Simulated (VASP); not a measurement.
# MgH12Cl2O6 (P1) in VASP: a series of runs, part 2 of 2

VASP 6.6.1.

**4. Single point, r2SCAN**

Input file POSCAR:

```
MgH12Cl2O6
1.0
    5.0673120000     -3.6419370000      0.0000000000
    5.0673120000      3.6419370000      0.0000000000
   -0.4238410000      0.0000000000      6.2175640000
Mg H Cl O
1 12 2 6
Direct
    0.0068226998      0.0239838973      0.0021391014
    0.2258647939      0.1758090131      0.3291482002
    0.8446736979      0.7487082817      0.6779986503
    0.2259567804      0.2968805773      0.1299544323
    0.8050608331      0.6591769258      0.8728498814
    0.2370182353      0.7133032452      0.3201092904
    0.5747032624      0.2443021599      0.2266321666
    0.6598358366      0.1945889090      0.8086446718
    0.3237717138      0.7217467474      0.7584642474
   -0.0278629712      0.7294263504      0.2756706646
    0.6297945442     -0.0062955364      0.2667604226
    0.7648696961      0.3284535801      0.6922646876
    0.3347800690      0.9778444603      0.6959638855
    0.3672043537      0.3159404246      0.5856152024
    0.7115767546      0.6954589580      0.4300880538
    0.1784386017      0.1775324905      0.1817110367
    0.8691869210      0.7770930709      0.8319496189
    0.1057603170      0.7459141692      0.2128164664
    0.6651518232      0.1024567518      0.1533880472
    0.7801199098      0.2620164939      0.8315153652
    0.2417266331      0.8869327418      0.7471414850
```

Input file INCAR.step1:

```
ALGO = Normal ; EDIFF = 1E-4
ENCUT = 520 ; GGA = PE
ISMEAR = -1 ; LASPH = T
LCHARG = F ; LREAL = Auto
LWAVE = T ; NBANDS = 48
NELM = 60 ; PREC = Accurate
SIGMA = 0.05
```

Input file INCAR.step2:

```
ALGO = Normal ; EDIFF = 1E-6
ENCUT = 520 ; ISIF = 2
ISMEAR = -1 ; ISTART = 1
LASPH = T ; LCHARG = F
LMIXTAU = T ; LREAL = Auto
LWAVE = F ; METAGGA = R2SCAN
NBANDS = 48 ; NELM = 60
PREC = Accurate ; SIGMA = 0.05
```

Input file KPOINTS:

```
k-points
0
Gamma
  2 2 2
```

Run with:

```sh
$ cat potpaw_PBE.64/Mg/POTCAR potpaw_PBE.64/H/POTCAR potpaw_PBE.64/Cl/POTCAR potpaw_PBE.64/O/POTCAR > POTCAR
$ cp INCAR.step1 INCAR
$ mpirun -np 1 vasp_std > vasp.out
$ cp INCAR.step2 INCAR
$ mpirun -np 1 vasp_std > vasp.out
```

Wall time 3.6 min (1 thread of Intel Xeon 6975P-C (Granite Rapids), shared host); peak memory 0.36 GiB.

The run converged. Its results:

```yaml
Free_energy: -117.3899 eV
Pressure: -0.8 GPa
Largest_force: 3.397 eV/Å
Band_gap_on_the_k_mesh: 4.83 eV, indirect (least direct gap 4.87 eV)
```

Forces on the atoms (eV/Å):
```
Mg  -1.701 -0.654 -0.382
H    0.176 -0.191  1.781
H    0.797  0.233 -0.735
H    0.186  0.258 -0.315
H    1.265  0.268  0.730
H   -0.952  1.083 -0.762
H    0.525 -0.675 -0.459
H   -0.452  0.325  0.288
H    0.855  1.043 -0.488
H   -0.309 -0.206  0.631
H    1.926 -0.070 -2.067
H    0.572 -0.208 -0.106
H   -1.165 -0.451  0.382
Cl  -0.321  0.199  0.095
Cl  -0.894  0.271 -1.223
O   -0.051  0.425 -1.584
O   -1.311 -0.440  1.321
O    1.734 -1.084  0.129
O   -1.912  0.185  2.802
O    0.630 -0.051 -0.446
O    0.402 -0.258  0.408
```

Stress tensor (GPa, compression positive):
```
-2.32 -1.67  2.10
-1.67 -2.24 -0.58
 2.10 -0.58  2.09
```

Levels at points of the mesh, in eV from the valence-band top:
```tsv
k point	band 30	band 31	band 32	band 33	band 34	band 35
(0.00, 0.00, 0.00)	-0.33	-0.13	-0.04	4.83	7.65	7.75
(0.50, 0.00, 0.00)	-0.30	-0.21	-0.08	6.07	6.65	7.85
(0.00, 0.50, 0.00)	-0.36	-0.17	-0.02	6.26	6.68	7.84
(0.50, 0.50, 0.00)	-0.29	-0.18	0.00	6.66	6.97	7.89
(0.00, 0.00, 0.50)	-0.40	-0.15	-0.04	6.20	6.33	8.01
(0.50, 0.00, 0.50)	-0.28	-0.17	-0.09	6.90	7.12	7.40
(0.00, 0.50, 0.50)	-0.38	-0.21	-0.04	6.95	7.29	7.57
(0.50, 0.50, 0.50)	-0.29	-0.23	-0.02	6.88	7.46	7.83
```

Caveat: the k points lie up to 0.53 Å⁻¹ apart; the PAW data sets were made with another functional, which shifts forces and pressure a little. A k mesh can miss the band edges.

**5. Single point, r2SCAN**

Input file POSCAR:

```
MgH12Cl2O6
1.0
    5.0673120000     -3.6419370000      0.0000000000
    5.0673120000      3.6419370000      0.0000000000
   -0.4238410000      0.0000000000      6.2175640000
Mg H Cl O
1 12 2 6
Direct
    0.0039416796      0.0089664782     -0.0068193910
    0.2472048752      0.2088461666      0.3176967700
    0.7557213285      0.8026743648      0.7330041154
    0.2615603524      0.2680129626      0.0863843139
    0.9559567740      0.6440073911      0.9286916870
    0.2823519551      0.6896352222      0.2330173039
    0.6581001653      0.1187168646      0.3071299306
    0.6786447194      0.3632630969      0.7410136832
    0.1870774232      0.7762144675      0.6441107804
    0.0591394947      0.7073110583      0.3146087439
    0.6278634732     -0.0684418171      0.1303886860
    0.9283719763      0.2928859698      0.6285258986
    0.3266328632      0.9460010730      0.6883081541
    0.3594030037      0.3157174594      0.6168492998
    0.6667146164      0.7049909512      0.4219980687
    0.2003111747      0.1713156155      0.1758888208
    0.8695037597      0.7903975039      0.8801356930
    0.1296733655      0.7385801093      0.1911359497
    0.6799220258      0.0750515956      0.1563956559
    0.8342218289      0.2897588137      0.7683555811
    0.2245112767      0.8911894757      0.7679856613
```

Input file INCAR.step1:

```
SYSTEM = MgH12Cl2O6
ALGO = Normal ; EDIFF = 1E-4
ENCUT = 520 ; GGA = PE
ISMEAR = -1 ; LASPH = .TRUE.
LCHARG = .FALSE. ; LREAL = Auto
LWAVE = .TRUE. ; NBANDS = 48
NELM = 60 ; PREC = Accurate
SIGMA = 0.05
```

Input file INCAR.step2:

```
SYSTEM = MgH12Cl2O6
ALGO = Normal ; EDIFF = 1E-7
ENCUT = 520 ; ISIF = 2
ISMEAR = -1 ; ISTART = 1
LASPH = .TRUE. ; LCHARG = .FALSE.
LMIXTAU = .TRUE. ; LREAL = Auto
LWAVE = .FALSE. ; METAGGA = R2SCAN
NBANDS = 48 ; NELM = 60
PREC = Accurate ; SIGMA = 0.05
```

Input file KPOINTS:

```
k-points
0
G
  2 2 2
  0 0 0
```

Run with:

```sh
$ cat potpaw_PBE.64/Mg/POTCAR potpaw_PBE.64/H/POTCAR potpaw_PBE.64/Cl/POTCAR potpaw_PBE.64/O/POTCAR > POTCAR
$ cp INCAR.step1 INCAR
$ mpirun -np 1 vasp_std > vasp.out
$ cp INCAR.step2 INCAR
$ mpirun -np 1 vasp_std > vasp.out
```

It took 3.3 min on 1 thread of Intel Xeon 6975P-C (Granite Rapids), shared host; peak memory 0.35 GiB.

The run converged. Its results:

```yaml
Free_energy: -116.6025 eV
Pressure: -2.5 GPa
Largest_force: 4.832 eV/Å
Band_gap_on_the_k_mesh: 4.08 eV, direct
```

Forces on the atoms (eV/Å):
```
Mg   0.454  1.485  0.568
H    0.235 -0.110  1.609
H    0.889 -2.319  2.380
H   -1.567 -0.388  0.773
H   -0.861 -0.282 -0.641
H    1.719 -2.071  0.516
H   -0.272  0.134  0.090
H   -0.770  1.359 -0.730
H    2.183  0.720  3.221
H   -0.751  0.552 -0.021
H    2.813  0.744  0.865
H   -1.852  1.580  3.113
H    0.226  0.219  0.474
Cl  -0.316  0.444 -0.075
Cl  -0.162 -0.105  0.365
O    1.047  0.708 -2.908
O   -1.883  2.222 -3.658
O   -0.779  0.844  0.147
O   -1.258 -0.457 -0.629
O    2.730 -3.624 -1.663
O   -1.824 -1.657 -3.797
```

Stress tensor (GPa, compression positive):
```
-2.98 -0.77  0.19
-0.77  0.57 -0.02
 0.19 -0.02 -5.01
```

Levels at points of the mesh, in eV from the valence-band top:
| k point | band 28 | band 29 | band 30 | band 31 | band 32 | band 33 | band 34 | band 35 | band 36 | band 37 |
| --- | --- | --- | --- | --- | --- | --- | --- | --- | --- | --- |
| (0.00, 0.00, 0.00) | -0.73 | -0.63 | -0.54 | -0.29 | 0.00 | 4.08 | 6.44 | 7.22 | 7.48 | 8.44 |
| (0.50, 0.00, 0.00) | -0.86 | -0.70 | -0.50 | -0.45 | -0.03 | 5.38 | 5.94 | 6.88 | 7.49 | 8.36 |
| (0.00, 0.50, 0.00) | -0.75 | -0.65 | -0.46 | -0.37 | -0.10 | 5.36 | 5.69 | 6.93 | 7.31 | 8.47 |
| (0.50, 0.50, 0.00) | -0.84 | -0.79 | -0.56 | -0.27 | -0.09 | 5.87 | 6.19 | 6.85 | 6.94 | 8.48 |
| (0.00, 0.00, 0.50) | -0.90 | -0.63 | -0.55 | -0.28 | -0.05 | 5.22 | 6.03 | 6.67 | 7.59 | 8.05 |
| (0.50, 0.00, 0.50) | -0.84 | -0.67 | -0.51 | -0.43 | -0.06 | 5.88 | 6.48 | 6.81 | 7.16 | 7.88 |
| (0.00, 0.50, 0.50) | -0.82 | -0.70 | -0.46 | -0.36 | -0.04 | 5.80 | 6.44 | 6.85 | 6.98 | 7.72 |
| (0.50, 0.50, 0.50) | -0.83 | -0.77 | -0.57 | -0.26 | -0.07 | 6.14 | 6.70 | 6.96 | 7.36 | 7.74 |

Caveat: the k points lie up to 0.53 Å⁻¹ apart; the PAW data sets were made with another functional, which shifts forces and pressure a little.

**6. Single point, r2SCAN**

Input file POSCAR:

```
MgH12Cl2O6
1.0
    5.0673120000     -3.6419370000      0.0000000000
    5.0673120000      3.6419370000      0.0000000000
   -0.4238410000      0.0000000000      6.2175640000
Mg H Cl O
1 12 2 6
Direct
   -0.0265515849      0.0328398873     -0.0137674498
    0.1907850319      0.2316424109      0.2840019017
    0.7722045753      0.7047679338      0.6933744470
    0.3296957550      0.1894407204      0.0906625167
    0.8961308460      0.5919520532      0.8582943416
    0.3112044200      0.7107445548      0.3228434802
    0.7037194728      0.1335009325      0.3231329826
    0.8191520000      0.3571725643      0.6351522879
    0.3653998179      0.7322650328      0.7993805934
    0.0899182704      0.6456115732      0.2698162817
    0.7162635739     -0.0567865914      0.1823222085
    1.1008281363      0.2897487573      0.6976365663
    0.2949899429      0.9803395247      0.6882116533
    0.3339366422      0.3209215900      0.6445128671
    0.6257485540      0.7042781936      0.4170443601
    0.1933797821      0.1865427611      0.1391702602
    0.8203038531      0.7534163698      0.8459100702
    0.1963492549      0.7110204313      0.2133472209
    0.7168311235      0.0996595469      0.1706134428
    0.9257826411      0.2923834362      0.7555370560
    0.2397939148      0.8820894845      0.7697065925
```

Input file INCAR.step1:

```
ALGO = Normal
EDIFF = 1E-4
ENCUT = 520
GGA = PE
ISMEAR = -1
LASPH = T
LCHARG = F
LREAL = Auto
LWAVE = T
NBANDS = 48
NELM = 80
PREC = Accurate
SIGMA = 0.05
```

Input file INCAR.step2:

```
ALGO = Normal
EDIFF = 1E-7
ENCUT = 520
ISIF = 2
ISMEAR = -1
ISTART = 1
LASPH = T
LCHARG = T
LELF = T
LMIXTAU = T
LREAL = Auto
LVHAR = T
LWAVE = F
METAGGA = R2SCAN
NBANDS = 48
NELM = 80
PREC = Accurate
SIGMA = 0.05
```

Input file KPOINTS:

```
k-points
0
Gamma
  2 2 2
```

Potentials or basis: VASP PAW PBE potentials, release 64 (Mg, H, Cl, O).

Run with:

```sh
$ cat potpaw_PBE.64/Mg/POTCAR potpaw_PBE.64/H/POTCAR potpaw_PBE.64/Cl/POTCAR potpaw_PBE.64/O/POTCAR > POTCAR
$ cp INCAR.step1 INCAR
$ mpirun -np 1 vasp_std > vasp.out
$ cp INCAR.step2 INCAR
$ mpirun -np 1 vasp_std > vasp.out
```

Run time: 4.4 min. Hardware: 1 thread of Intel Xeon 6975P-C (Granite Rapids), shared host; peak memory 0.35 GiB.

The run converged. Its results:

- Free energy: -116.8268 eV
- Pressure: -0.7 GPa
- Largest force: 3.016 eV/Å
- Band gap on the k mesh: 4.87 eV, direct

Forces on the atoms (eV/Å):
```
Mg   0.721 -1.479 -1.566
H    0.478  0.299  2.346
H    1.381  1.741  0.619
H    1.963 -1.320 -1.061
H    0.205 -0.772  1.495
H    0.460 -0.407  0.539
H    0.727  0.684  0.421
H   -0.132 -0.434  0.720
H    0.508  2.483 -0.691
H    0.331 -0.201  0.127
H   -0.678  0.053 -0.488
H   -1.371  1.349  0.718
H    0.211 -0.576  0.019
Cl   0.750 -0.608 -0.508
Cl   0.376 -0.633 -0.313
O   -2.572  1.210 -1.010
O   -0.489 -0.368 -1.108
O   -1.213  1.502 -1.252
O   -0.860 -0.350  0.609
O    0.238 -0.260 -0.703
O   -1.035 -1.911  1.088
```

Stress tensor (GPa, compression positive):
```
-0.43 -1.92  0.16
-1.92 -1.78  1.22
 0.16  1.22  0.21
```

Levels at points of the mesh, in eV from the valence-band top:
```
           k point  band 29  band 30  band 31  band 32  band 33  band 34  band 35  band 36
(0.00, 0.00, 0.00)    -0.42    -0.31    -0.22     0.00     4.87     7.47     7.97     8.61
(0.50, 0.00, 0.00)    -0.55    -0.40    -0.23    -0.04     6.21     6.70     7.87     8.64
(0.00, 0.50, 0.00)    -0.49    -0.29    -0.24    -0.03     6.16     6.68     7.97     8.42
(0.50, 0.50, 0.00)    -0.56    -0.40    -0.27    -0.04     6.74     6.92     7.68     8.56
(0.00, 0.00, 0.50)    -0.46    -0.36    -0.20    -0.03     6.02     6.73     7.79     8.49
(0.50, 0.00, 0.50)    -0.51    -0.33    -0.23    -0.05     6.60     7.44     7.71     7.95
(0.00, 0.50, 0.50)    -0.50    -0.38    -0.14    -0.08     6.79     7.30     7.56     7.98
(0.50, 0.50, 0.50)    -0.53    -0.35    -0.24    -0.09     6.99     7.63     7.76     8.44
```

Caveat: the k points lie up to 0.53 Å⁻¹ apart; the PAW data sets were made with another functional, which shifts forces and pressure a little. r2SCAN opens gaps a little over a GGA but as a rule still falls short of measured ones.

**7. Single point, r2SCAN**

Input file POSCAR:

```
MgH12Cl2O6
1.0
    5.0673120000     -3.6419370000      0.0000000000
    5.0673120000      3.6419370000      0.0000000000
   -0.4238410000      0.0000000000      6.2175640000
Mg H Cl O
1 12 2 6
Direct
   -0.0078466645      0.0079690951     -0.0535097025
    0.2769237208      0.1604472414      0.2479588469
    0.7373199470      0.7927300214      0.7090879965
    0.2538580165      0.2733256789      0.0304460075
    0.8705013013      0.6321391330      0.9197975284
    0.3227454020      0.7415060779      0.2578662640
    0.6678590968      0.2834208158      0.2133633043
    0.7909763869      0.3168056366      0.6794461625
    0.3980707809      0.7808890449      0.8622508751
    0.1411078699      0.6445487587      0.3092368651
    0.7174747168      0.0442340759      0.3230364818
    1.0629703298      0.3215242257      0.7325055279
    0.3318719347      0.9132658468      0.6856382982
    0.3450077466      0.3240298988      0.6536000273
    0.6119486001      0.6966562708      0.4058341820
    0.1724059118      0.2101056304      0.1262391509
    0.7834189077      0.7749618696      0.8484351749
    0.1831380788      0.7201325408      0.1957197385
    0.7375568542      0.1196164560      0.2054180705
    0.9266653017      0.2720136699      0.7768959033
    0.2680685917      0.8511923525      0.7987533381
```

Input file INCAR.step1:

```
  PREC = Accurate
  ENCUT = 520
  ISMEAR = -1
  SIGMA = 0.05
  LREAL = Auto
  LASPH = T
  NELM = 80
  NBANDS = 48
  GGA = PE
  ALGO = Normal
  EDIFF = 1E-4
  LWAVE = T
  LCHARG = F
```

Input file INCAR.step2:

```
  PREC = Accurate
  ENCUT = 520
  EDIFF = 1E-6
  ISMEAR = -1
  SIGMA = 0.05
  LREAL = Auto
  LASPH = T
  NELM = 80
  ALGO = Normal
  ISIF = 2
  LWAVE = F
  LCHARG = T
  METAGGA = R2SCAN
  LMIXTAU = T
  LELF = T
  LVHAR = T
  NBANDS = 48
  ISTART = 1
```

Input file KPOINTS:

```
regular mesh
0
Gamma
  2 2 2
```

Run with:

```sh
$ cat potpaw_PBE.64/Mg/POTCAR potpaw_PBE.64/H/POTCAR potpaw_PBE.64/Cl/POTCAR potpaw_PBE.64/O/POTCAR > POTCAR
$ cp INCAR.step1 INCAR
$ mpirun -np 1 vasp_std > vasp.out
$ cp INCAR.step2 INCAR
$ mpirun -np 1 vasp_std > vasp.out
```

Wall time 3.6 min (1 thread of Intel Xeon 6975P-C (Granite Rapids), shared host); peak memory 0.36 GiB.

Results (log left out):

- Free energy: -116.8617 eV
- Pressure: 1.1 GPa
- Largest force: 7.063 eV/Å
- Band gap on the k mesh: 4.48 eV, indirect (least direct gap 4.49 eV)

Forces in eV/Å, atoms in the order of the input:
```
Mg  -1.051 -0.217  2.031
H   -0.052  0.088  0.240
H   -1.377 -0.182 -4.612
H   -0.145 -0.038  0.046
H   -0.019  1.162 -1.773
H    0.376 -0.346  0.067
H   -0.281 -0.279  0.737
H    0.852 -0.334  0.238
H    1.333 -5.846  3.732
H   -0.457  0.131  0.080
H   -1.428 -0.178  1.801
H   -1.034  0.218 -0.413
H   -0.392  0.770 -0.323
Cl  -0.018 -0.229  0.027
Cl   0.578 -0.264 -0.114
O    0.151 -0.206 -0.091
O    2.159 -1.061  6.596
O   -0.299  0.841 -0.689
O    2.105  0.405 -3.015
O   -0.173  0.933 -0.753
O   -0.827  4.632 -3.812
```

Stress tensor (GPa, compression positive):
```
-1.99 -0.76  0.94
-0.76  1.68 -1.71
 0.94 -1.71  3.72
```

Levels at points of the mesh, in eV from the valence-band top:
```tsv
k point	band 30	band 31	band 32	band 33	band 34	band 35
(0.00, 0.00, 0.00)	-0.43	-0.37	-0.01	4.48	7.38	7.57
(0.50, 0.00, 0.00)	-0.45	-0.39	-0.03	5.89	6.28	7.65
(0.00, 0.50, 0.00)	-0.43	-0.34	-0.17	5.93	6.19	7.50
(0.50, 0.50, 0.00)	-0.53	-0.34	-0.15	6.47	6.57	7.14
(0.00, 0.00, 0.50)	-0.50	-0.36	0.00	5.81	6.14	7.66
(0.50, 0.00, 0.50)	-0.47	-0.38	-0.01	6.65	6.67	7.37
(0.00, 0.50, 0.50)	-0.49	-0.35	-0.14	6.65	6.96	7.13
(0.50, 0.50, 0.50)	-0.53	-0.35	-0.16	7.01	7.09	7.32
```

Caveat: the k points lie up to 0.53 Å⁻¹ apart; the PAW data sets were made with another functional, which shifts forces and pressure a little.
